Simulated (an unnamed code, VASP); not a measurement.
# GaP: VASP beside the unnamed code, part 2 of 2

Aim: how closely do two programs agree when they are given the same cell, functional and k mesh? The cell is taken from a series of runs on this material, whose earlier steps may have relaxed, scaled, displaced or heated it; both programs get it as it stands.

VASP 6.6.1 and the unnamed code.

So far, gap on the k-mesh: step 4 (comparison) 1.16.

### 6. VASP: single point, LDA, pair 2 (continued)

Level of this step: LDA; plane waves and PAW (Ga_d, P) (VASP).

Numbers of over 12 decimals in the logs are rounded to 6 here.

From OUTCAR (step 6):

```text
  Total       -1.6159011     -1.3541282     -0.2260147      0.0000000      0.0000000      0.0000000
  in kB      -62.7263322    -52.5647875     -8.7734797      0.0000000      0.0000000      0.0000000
  external PRESSURE =     -41.3548664 kB  Pullay stress =       0.0000000 kB

 POSITION                                       TOTAL-FORCE (eV/Angst)
 -----------------------------------------------------------------------------------
      0.00000     -0.01295      3.77700         0.000000     -0.000306      0.000000
      0.00000     -4.15669      5.66551         0.000000      0.000306     -0.000000
 -----------------------------------------------------------------------------------
    total drift:                               -0.000000     -0.000529     -0.000001

  FREE ENERGIE OF THE ION-ELECTRON SYSTEM (eV)
  ---------------------------------------------------
  free  energy   TOTEN  =       -10.4018728187 eV

  energy  without entropy=      -10.4018728187  energy(sigma->0) =      -10.40187282

[... 1 part as in an earlier step ...]

[... 2 further parts left out ...]
[key lines of the parts left out:]
E-fermi :   5.0409
```

The run ends at a pressure of -4.14 GPa, with forces up to 3.1e-4 eV/Å.

### 7. Differences

Compared:

```csv
quantity,unnamed code,VASP,difference
pressure (GPa),-4.16,-4.14,-0.02
gap on the k mesh (eV),1.062,1.076,-0.013
```

A gap on the mesh is an upper bound, since the band edges may lie between its points.

### 8. VASP: single point, LDA, pair 3

A single point takes one fixed geometry, so differences don't come from the geometry; what else differs is listed under the comparison. The cell compared in this pair holds 41.77 Å³, against 41.27 Å³ for the pair before.

INCAR reads:

```
SYSTEM = GaP
PREC = Accurate
ENCUT = 500
EDIFF = 1E-06
NELM = 120
ISMEAR = -1
SIGMA = 0.02
LREAL = .FALSE.
ALGO = Normal
GGA = PW92
NBANDS = 15
LORBIT = 11
LWAVE = .FALSE.
LCHARG = .FALSE.
ISIF = 2
LASPH = .TRUE.
GGA_COMPAT = .FALSE.
EFERMI = MIDGAP
```

POSCAR reads:

```
GaP
1.0
   -1.9655836152     -2.7797549983      1.9110743684
    1.9655836152     -2.7797549983      1.9110743684
    0.0000000000      0.0000000034      3.8221487318
Ga P
1 1
Direct
    0.0015680115      0.0015680115      0.9984319885
    0.7484319885      0.7484319885      0.7515680115
```

KPOINTS reads:

```
Automatic mesh
0
Gamma
8 8 8
0 0 0
```

Potentials, in the order of the species: Ga_d and P (LDA family, release 64).

On the command line:

```console
$ mpirun -np 1 vasp_std
```

The log of the run:

```text
[... set-up lines as in an earlier step ...]
 entering main loop
       N       E                     dE             d eps       ncg     rms          rms(c)
DAV:   1     0.776496995395E+02    0.77650E+02   -0.89915E+03  2938   0.169E+03
DAV:   2    -0.443841501767E+01   -0.82088E+02   -0.78322E+02  3214   0.309E+02
DAV:   3    -0.105984602727E+02   -0.61600E+01   -0.61346E+01  3550   0.681E+01
DAV:   4    -0.107022207384E+02   -0.10376E+00   -0.10372E+00  3490   0.967E+00
[...]
DAV:  10    -0.103964010621E+02   -0.30723E-05   -0.46238E-05  4070   0.712E-02    0.287E-02
DAV:  11    -0.103964075214E+02   -0.64594E-05   -0.82882E-06  3608   0.438E-02    0.636E-03
DAV:  12    -0.103964073344E+02    0.18707E-06   -0.57965E-07  2489   0.761E-03
   1 F= -.10396407E+02 E0= -.10396407E+02  d E =-.175562E-14
```

From OUTCAR (step 8):

```text
  Total       -1.6773688     -1.4950448     -0.7139200      0.0000000      0.0000000      0.0000000
  in kB      -64.3433276    -57.3494393    -27.3857414      0.0000000      0.0000000      0.0000000
  external PRESSURE =     -49.6928361 kB  Pullay stress =       0.0000000 kB

 POSITION                                       TOTAL-FORCE (eV/Angst)
 -----------------------------------------------------------------------------------
      0.00000     -0.00872      3.82215         0.000000     -0.000101      0.000000
      0.00000     -4.16092      5.73322         0.000000      0.000101     -0.000000
 -----------------------------------------------------------------------------------
    total drift:                                0.000000     -0.000308     -0.000001

  FREE ENERGIE OF THE ION-ELECTRON SYSTEM (eV)
  ---------------------------------------------------
  free  energy   TOTEN  =       -10.3964073344 eV

  energy  without entropy=      -10.3964073344  energy(sigma->0) =      -10.39640733

[... 1 part as in an earlier step ...]

[... 2 further parts left out ...]
[key lines of the parts left out:]
E-fermi :   4.9000
```

The run ends at a pressure of -4.97 GPa, with forces up to 1.0e-4 eV/Å.

### 9. The unnamed code: single point, LDA, pair 3

The same cell, functional (in two slightly different forms), mesh and smearing now go to the unnamed code, which takes its cutoff from its data sets.

The cell is taken from a series of runs on this material, whose earlier steps may have relaxed, scaled, displaced or heated it; both programs get it as it stands.

input.yaml reads:

```yaml
crystal:
  lattice:
    - [-1.9655836152, -2.7797549983, 1.9110743684]
    - [1.9655836152, -2.7797549983, 1.9110743684]
    - [0.0, 3.4e-09, 3.8221487318]
  atoms:
    - { symbol: Ga, position: [0.0015680115, 0.0015680115, -0.0015680115] }
    - { symbol: P, position: [0.7484319885, 0.7484319885, 0.7515680115] }
kpoints:
  mp_grid: { grid: [8, 8, 8] }
hamiltonian:
  xc: lda
scf:
  occupations: { method: fermi_dirac, width: 0.02 }
  n_extra_bands: 4
output:
  eigenvalues: true
  forces: true
  stress: true
```

On the command line:

```console
$ dft run input.yaml --threads 8 --pin off --max-ram 18432MiB --backend cpu --events-out ev --progress --plain --runs-dir out
```

The log of the run:

```text
[...]
Crystal: 2 atoms, lattice volume = 41.767 Å³
Basis set: ecut = 420 eV, 845 PW (Γ)
Bands: 13, of which v1, the nominal top of the filled ones, is band 9 counted from 1 (8 counted from 0)
Symmetry: 4 space group operations
[...]
k-points: 95 of 512 (time reversal used)
[...]
--- Band table (eV; the first three rows and the last of 95) ---
  k-point 0: bands = [... 5 lower, -5.8352, 6.3867, 6.3923, 6.5786, 7.7799, 10.0721, 10.2965, 10.4068]
  k-point 1: bands = [... 5 lower, -5.6362, 4.8506, 6.1658, 6.2160, 8.4709, 10.4316, 10.6145, 10.8883]
  k-point 2: bands = [... 5 lower, -5.0702, 2.6516, 5.7548, 5.7594, 8.2220, 10.9853, 11.0849, 12.5461]
  k-point 94: bands = [... 5 lower, -3.0201, -0.3123, 3.7581, 4.0803, 7.9265, 8.3961, 16.6009, 16.7024]
[key lines of the parts left out:]
SCF converged after 6 iterations
Free energy (F): -4433.714492 eV
Fermi energy:    7.145260 eV
P = ⅓ Tr σ = -4.9873 GPa (-49.873 kbar)
```

It took 0.64 s on 8 threads of Intel Xeon 6975P-C (Granite Rapids), shared host; peak memory 0.45 GiB.

The run ends at a pressure of -4.99 GPa.

### 10. Differences

Both answers:

```csv
quantity,unnamed code,VASP,difference
pressure (GPa),-4.99,-4.97,-0.02
gap on the k mesh (eV),1.148,1.161,-0.014
```

A gap on the mesh is an upper bound, since the band edges may lie between its points.

### 11. Outcome

```json
{
 "difference in gap on the k mesh (single point, LDA, pair 1)": "-0.014 eV",
 "difference in gap on the k mesh (single point, LDA, pair 2)": "-0.013 eV",
 "difference in gap on the k mesh (single point, LDA, pair 3)": "-0.014 eV"
}
```

What this shows: The difference in gap on the k mesh is -0.014 eV (single point, LDA, pair 1), within the 0.08 eV picked in this series as the mark of a large difference. 5 further pairs of this series are not shown here. Such differences can come from data sets, numerical settings and the points named under the comparisons, not from the functional's error against experiment.

[Lines on the potential files, build, host, timing and source positions are cut from VASP's logs without a mark.]

[Logs are printed without paths, hosts, clocks, repeated set-up lines and the standing remarks that a program may print on its own settings, such as how far it seeks lower states.]

[Hosts, paths, dates, database ids (printed as entryN), source tags and the programs' standing remarks are cut or masked in the printed files.]

[VASP runs that did not converge can be left out without a line of their own.]
